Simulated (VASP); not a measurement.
# La2In (P6_3/mmc) in VASP: single point with r2SCAN

Aim: the single point of La2In with r2SCAN.

Program: VASP 6.6.1. These are calculated values, not measurements. Logs are shortened: lines on timing, memory, paths and dates and some standing lists are left out, and cuts for length are marked.

## 1. The cell of the first run

The structure is hexagonal, space group P6_3/mmc (No. 194). Conventional cell: a = 5.654 Å, b = 5.654 Å, c = 7.157 Å, α = 90.00°, β = 90.00°, γ = 120.00°. Within 4.7 Å of La (site symmetry -3m) lie 8 La at 3.58 to 3.72 Å and 6 In at 3.72 Å. Within 4.3 Å of La (site symmetry -6m2) lie 5 In at 3.26 to 3.58 Å and 6 La at 3.72 Å. In (site symmetry -6m2) has 11 La at 3.26 to 3.72 Å within 4.3 Å.

## 2. Single point, r2SCAN

The input, POSCAR:

```
La2In
1.0
    5.6537680000      0.0000000000      0.0000000000
   -2.8268840000      4.8963060000      0.0000000000
    0.0000000000      0.0000000000      7.1568920000
La In
4 2
Direct
    0.0000000000      0.0000000000      0.0000000000
    0.0000000000      0.0000000000      0.5000000000
    0.6666670000      0.3333330000      0.2500000000
    0.3333330000      0.6666670000      0.7500000000
    0.3333330000      0.6666670000      0.2500000000
    0.6666670000      0.3333330000      0.7500000000
```

The input, INCAR.step1:

```
PREC     = Accurate       # precision mode
ENCUT    = 520            # plane-wave cutoff, eV
ISMEAR   = 1              # smearing method
SIGMA    = 0.15           # smearing width, eV
LREAL    = False          # projectors in reciprocal space
LASPH    = True           # aspherical terms in the spheres
NELM     = 60             # most SCF steps
NBANDS   = 44             # bands
GGA      = PE             # functional
ALGO     = Normal         # electronic algorithm
EDIFF    = 1E-4           # SCF threshold, eV
LWAVE    = True           # write WAVECAR
LCHARG   = False          # write CHGCAR
```

The input, INCAR.step2:

```
PREC     = Accurate       # precision mode
ENCUT    = 520            # plane-wave cutoff, eV
EDIFF    = 1E-6           # SCF threshold, eV
ISMEAR   = 1              # smearing method
SIGMA    = 0.15           # smearing width, eV
LREAL    = False          # projectors in reciprocal space
LASPH    = True           # aspherical terms in the spheres
NELM     = 60             # most SCF steps
ALGO     = Normal         # electronic algorithm
ISIF     = 2              # what is computed and relaxed
LWAVE    = False          # write WAVECAR
LCHARG   = False          # write CHGCAR
METAGGA  = R2SCAN         # meta-GGA
LMIXTAU  = True         
NBANDS   = 44             # bands
ISTART   = 1
```

The input, KPOINTS:

```
regular mesh
0
Gamma
  5 5 4
```

Potentials or basis: VASP PAW PBE potentials, release 64 (La, In_d).

On the command line:

```console
$ cat potpaw_PBE.64/La/POTCAR potpaw_PBE.64/In_d/POTCAR > POTCAR
$ cp INCAR.step1 INCAR
$ mpirun -np 1 vasp_std > vasp.out
$ cp INCAR.step2 INCAR
$ mpirun -np 1 vasp_std > vasp.out
```

OUTCAR:

```text
PREC = Accurate
   ENCUT = 520
   EDIFF = 1E-6
   ISMEAR = 1
   LREAL = False
   LASPH = True
   NELM = 60
   ISIF = 2
   METAGGA = R2SCAN
   ISTART = 1

 ion  position               nearest neighbor table
   1  0.000  0.000  0.000-   2 3.58   2 3.58   6 3.72   5 3.72   5 3.72   6 3.72   6 3.72   5 3.72

   2  0.000  0.000  0.500-   1 3.58   1 3.58   6 3.72   5 3.72   5 3.72   6 3.72   6 3.72   5 3.72

   3  0.667  0.333  0.250-   5 3.26   5 3.26   5 3.26   6 3.58   6 3.58
   4  0.333  0.667  0.750-   6 3.26   6 3.26   6 3.26   5 3.58   5 3.58
   5  0.333  0.667  0.250-   3 3.26   3 3.26   3 3.26   4 3.58   4 3.58   1 3.72   2 3.72   2 3.72
                             1 3.72   2 3.72   1 3.72
   6  0.667  0.333  0.750-   4 3.26   4 3.26   4 3.26   3 3.58   3 3.58   1 3.72   2 3.72   1 3.72
                             2 3.72   1 3.72   2 3.72

  LATTYP: Found a hexagonal cell.
 ALAT       =     5.6537680000
 C/A-ratio  =     1.2658623417

  Lattice vectors:

 A1 = (   5.6537680000,   0.0000000000,   0.0000000000)
 A2 = (  -2.8268840000,   4.8963060000,   0.0000000000)
 A3 = (   0.0000000000,   0.0000000000,   7.1568920000)

Analysis of symmetry for initial positions (statically):
=====================================================================
 Subroutine PRICEL returns:
 Original cell was already a primitive cell.

 Routine SETGRP: Setting up the symmetry group for a
 hexagonal supercell.

 Subroutine GETGRP returns: Found 24 space group operations
 (whereof 12 operations were pure point group operations)
 out of a pool of 24 trial point group operations.

The static configuration has the point symmetry D_3d.
 The point group associated with its full space group is D_6h.

Analysis of symmetry for dynamics (positions and initial velocities):
=====================================================================
 Subroutine PRICEL returns:
 Original cell was already a primitive cell.

 Routine SETGRP: Setting up the symmetry group for a
 hexagonal supercell.

 Subroutine GETGRP returns: Found 24 space group operations
 (whereof 12 operations were pure point group operations)
 out of a pool of 24 trial point group operations.

The dynamic configuration has the point symmetry D_3d.
 The point group associated with its full space group is D_6h.

 Subroutine INISYM returns: Found 24 space group operations
 (whereof 12 operations are pure point group operations),
 and found     1 'primitive' translations

----------------------------------------------------------------------------------------

                                     Primitive cell

  volume of cell :     198.1212

  direct lattice vectors                    reciprocal lattice vectors
     5.653768000  0.000000000  0.000000000     0.176873193  0.102117801  0.000000000
    -2.826884000  4.896306000  0.000000000     0.000000000  0.204235601  0.000000000
     0.000000000  0.000000000  7.156892000     0.000000000  0.000000000  0.139725456

  length of vectors
     5.653768000  5.653767381  7.156892000     0.204235579  0.204235601  0.139725456

  position of ions in fractional coordinates (direct lattice)
     0.000000000  0.000000000  0.000000000
     0.000000000  0.000000000  0.500000000
     0.666667000  0.333333000  0.250000000
     0.333333000  0.666667000  0.750000000
     0.333333000  0.666667000  0.250000000
     0.666667000  0.333333000  0.750000000

  ion indices of the primitive-cell ions
   primitive index   ion index
                 1           1
                 2           2
                 3           3
                 4           4
                 5           5
                 6           6

----------------------------------------------------------------------------------------

 KPOINTS: regular mesh

Automatic generation of k-mesh.
 Grid dimensions read from file:
 generate k-points for:    5    5    4

 Generating k-lattice:

  Cartesian coordinates                     Fractional coordinates (reciprocal lattice)
     0.035374639  0.020423560  0.000000000     0.200000000  0.000000000  0.000000000
     0.000000000  0.040847120  0.000000000     0.000000000  0.200000000  0.000000000
     0.000000000  0.000000000  0.034931364     0.000000000  0.000000000  0.250000000

  Length of vectors
     0.040847116  0.040847120  0.034931364

  Shift w.r.t. Gamma in fractional coordinates (k-lattice)
     0.000000000  0.000000000  0.000000000

 Subroutine IBZKPT returns following result:
 ===========================================

 Found     15 irreducible k-points:

 Following reciprocal coordinates:
            Coordinates               Weight
  0.000000  0.000000  0.000000      1.000000
  0.200000  0.000000  0.000000      6.000000
  0.400000  0.000000  0.000000      6.000000
  0.200000  0.200000  0.000000      6.000000
  0.400000  0.200000  0.000000      6.000000
  0.000000  0.000000  0.250000      2.000000
  0.200000  0.000000  0.250000     12.000000
  0.400000  0.000000  0.250000     12.000000
  0.200000  0.200000  0.250000     12.000000
  0.400000  0.200000  0.250000     12.000000
  0.000000  0.000000  0.500000      1.000000
  0.200000  0.000000  0.500000      6.000000
  0.400000  0.000000  0.500000      6.000000
  0.200000  0.200000  0.500000      6.000000
  0.400000  0.200000  0.500000      6.000000
   k-points           NKPTS =     15   k-points in BZ     NKDIM =     15   number of bands    NBANDS=     44
   number of dos      NEDOS =    301   number of ions     NIONS =      6
   total plane-waves  NPLWV =  95256
   dimension x,y,z NGX =    42 NGY =   42 NGZ =   54
   dimension x,y,z NGXF=    84 NGYF=   84 NGZF=  108
   ions per type =               4   2
   NGX,Y,Z   is equivalent  to a cutoff of  12.35, 12.35, 12.54 a.u.
   NGXF,Y,Z  is equivalent  to a cutoff of  24.70, 24.70, 25.09 a.u.
 SYSTEM =  unknown system
   PREC   = accura    normal or accurate (medium, high low for compatibility)
   ISTART =      1    job   : 0-new  1-cont  2-samecut
   ICHARG =      0    charge: 1-file 2-atom 10-const
   ISPIN  =      1    spin polarized calculation?
   LNONCOLLINEAR =      F non collinear calculations
   LSORBIT =      F    spin-orbit coupling
   LASPH  =      T    aspherical Exc in radial PAW
   ENCUT  =  520.0 eV  38.22 Ry    6.18 a.u.  10.51 10.51 13.31*2*pi/ulx,y,z
   NELM   =     60;   NELMIN=  2; NELMDL=  0     # of ELM steps
   EDIFF  = 0.1E-05   stopping-criterion for ELM
   LREAL  =      F    real-space projection
   EDIFFG = 0.1E-04   stopping-criterion for IOM
   NSW    =      0    number of steps for IOM
   IBRION =     -1    ionic relax: 0-MD 1-quasi-New 2-CG
   NFREE  =      0    steps in history (QN), initial steepest desc. (CG)
   ISIF   =      2    stress and relaxation
   ISYM   =      2    0-nonsym 1-usesym 2-fastsym
   POTIM  = 0.5000    time-step for ionic-motion
   TEBEG  =    0.0;   TEEND  =   0.0 temperature during run
   PSTRESS=    0.0 pullay stress
   NELECT =      70.0000    total number of electrons
   NUPDOWN=      -1.0000    fix difference up-down
   EMIN   =  10.00;   EMAX   =-10.00  energy-range for DOS
   EFERMI =   0.00;   METHOD = LEGACY
   ISMEAR =     1;   SIGMA  =   0.15  broadening in eV -4-tet -1-fermi 0-gaus
   EFERMI_NEDOS =   21; number of points for ismear=-14 and -15
   IALGO  =     38    algorithm
   IMIX   =      4    mixing-type and parameters
     AMIX     =   0.40;   BMIX     =  1.00
     AMIX_MAG =   1.60;   BMIX_MAG =  1.00
  volume/ion in A,a.u.               =      33.02       222.83
  Fermi-wavevector in a.u.,A,eV,Ry     =   1.157348  2.187070 18.224373  1.339454
  Thomas-Fermi vector in A             =   2.293960
   LORBIT       =      0    0 simple, 1 ext, 2 COOP (PROOUT), +10 PAW based schemes
   METAGGA = R2SCAN    functional components
   LHFCALC =     F    Hartree Fock is set to
   AEXX    =    0.0000 exact exchange contribution
   IVDW    =     0    specifies the selected vdW correction
   LEPSILON=     F    determine dielectric tensor
   LRPA    =     F    only Hartree local field effects (RPA)
 non-spin polarized calculation
 Methfessel and Paxton  Order N= 1 SIGMA  =   0.15
  energy-cutoff  :      520.00
  volume of cell :      198.12
 maximum number of plane-waves:      5402
 NGX is ok and might be reduce to    42
   NGX = 21   NGY = 21   NGZ = 27

 number of electron      70.0000006 magnetization

 Free energy of the ion-electron system (eV)
  ---------------------------------------------------
  ext. energy  EPLUGINS =         0.00000000
  ---------------------------------------------------
  free energy    TOTEN  =      -167.02145658 eV

  energy without entropy =     -167.02417212  energy(sigma->0) =     -167.02236176

 E-fermi :   7.9527     XC(G=0): -10.4720

 val. band max:        7.9196294225   @ k =   0.2000   0.0000   0.2500
 cond. band min:       7.9534261915   @ k =   0.4000   0.0000   0.2500
 fundamental gap:      0.0337967690
 Fermi energy:         7.9527093035

 k-point     1 :       0.0000    0.0000    0.0000
  band No.  band energies     occupation
      1     -26.4187      2.00000
      2     -26.2551      2.00000
      3     -26.1595      2.00000
      4     -26.1199      2.00000
      5     -10.1892      2.00000
      6      -9.9825      2.00000
[... 36 lines left out ...]
     43       9.7523     -0.00000
     44       9.7611     -0.00000

 k-point     2 :       0.2000    0.0000    0.0000
  band No.  band energies     occupation
      1     -26.4060      2.00000
      2     -26.2549      2.00000
      3     -26.1599      2.00000
      4     -26.1322      2.00000
      5     -10.2607      2.00000
      6     -10.0200      2.00000
[... 36 lines left out ...]
     43       9.6692     -0.00000
     44       9.7313     -0.00000

 k-point     3 :       0.4000    0.0000    0.0000
  band No.  band energies     occupation
      1     -26.3827      2.00000
      2     -26.2545      2.00000
      3     -26.1628      2.00000
      4     -26.1528      2.00000
      5     -10.3484      2.00000
      6     -10.0711      2.00000
[... 36 lines left out ...]
     43       9.5225     -0.00000
     44       9.5916     -0.00000

 k-point     4 :       0.2000    0.2000    0.0000
  band No.  band energies     occupation
      1     -26.3876      2.00000
      2     -26.2546      2.00000
      3     -26.1607      2.00000
      4     -26.1499      2.00000
      5     -10.3283      2.00000
      6     -10.0306      2.00000
[... 459 lines left out ...]
     43       9.5140     -0.00000
     44       9.5140     -0.00000

 k-point    14 :       0.2000    0.2000    0.5000
  band No.  band energies     occupation
      1     -26.3247      2.00000
      2     -26.3247      2.00000
      3     -26.1522      2.00000
      4     -26.1522      2.00000
      5      -9.9708      2.00000
      6      -9.9708      2.00000
[... 36 lines left out ...]
     43       9.6377     -0.00000
     44       9.6406     -0.00000

 k-point    15 :       0.4000    0.2000    0.5000
  band No.  band energies     occupation
      1     -26.3156      2.00000
      2     -26.3156      2.00000
      3     -26.1613      2.00000
      4     -26.1613      2.00000
      5     -10.0302      2.00000
      6     -10.0302      2.00000
[... 36 lines left out ...]
     43       9.5782     -0.00000
     44       9.5783     -0.00000

------------------------ aborting loop because EDIFF is reached ----------------------------------------

  FORCE on cell =-STRESS in cart. coord.  units (eV):
  Direction    XX          YY          ZZ          XY          YZ          ZX
  --------------------------------------------------------------------------------------
  -------------------------------------------------------------------------------------
  Total       -0.2401146     -0.2401145     -0.2730908     -0.0000000      0.0000000      0.0000000
  in kB       -1.9417714     -1.9417708     -2.2084452     -0.0000000      0.0000000      0.0000000
  external PRESSURE =      -2.0306624 kB  Pullay stress =       0.0000000 kB

 VOLUME and BASIS-vectors are now :
 -----------------------------------------------------------------------------
  energy-cutoff  :      520.00
  volume of cell :      198.12
      direct lattice vectors                 reciprocal lattice vectors
     5.653768000  0.000000000  0.000000000     0.176873193  0.102117801  0.000000000
    -2.826884000  4.896306000  0.000000000     0.000000000  0.204235601  0.000000000
     0.000000000  0.000000000  7.156892000     0.000000000  0.000000000  0.139725456

 POSITION                                       TOTAL-FORCE (eV/Angst)
 -----------------------------------------------------------------------------------
      0.00000      0.00000      0.00000         0.000000      0.000000      0.000000
      0.00000      0.00000      3.57845        -0.000000      0.000000      0.000000
      2.82689      1.63210      1.78922        -0.000000      0.000000      0.000000
     -0.00000      3.26421      5.36767         0.000000     -0.000000      0.000000
     -0.00000      3.26421      1.78922        -0.000000      0.000000      0.000000
      2.82689      1.63210      5.36767        -0.000000     -0.000000      0.000000
 -----------------------------------------------------------------------------------
    total drift:                                0.002808     -0.001621      0.001540

  FREE ENERGIE OF THE ION-ELECTRON SYSTEM (eV)
  ---------------------------------------------------
  free  energy   TOTEN  =      -167.0214565784 eV

  energy  without entropy=     -167.0241721244  energy(sigma->0) =     -167.02236176
```

Wall time 28 min (1 thread of Intel Xeon 8259CL, shared host); peak memory 0.41 GiB.

Results:

```
Free energy            : -167.0215 eV
Pressure               : -0.2 GPa
Band gap on the k mesh : zero (bands 35 and 36 overlap by 0.87 eV)
```

Caveat: the PAW data sets were made with another functional, which shifts forces and pressure a little; spin-orbit coupling is left out, which moves the levels of the heavy elements.

The gap in the log of VASP goes by the Fermi energy; the results here count the filled bands.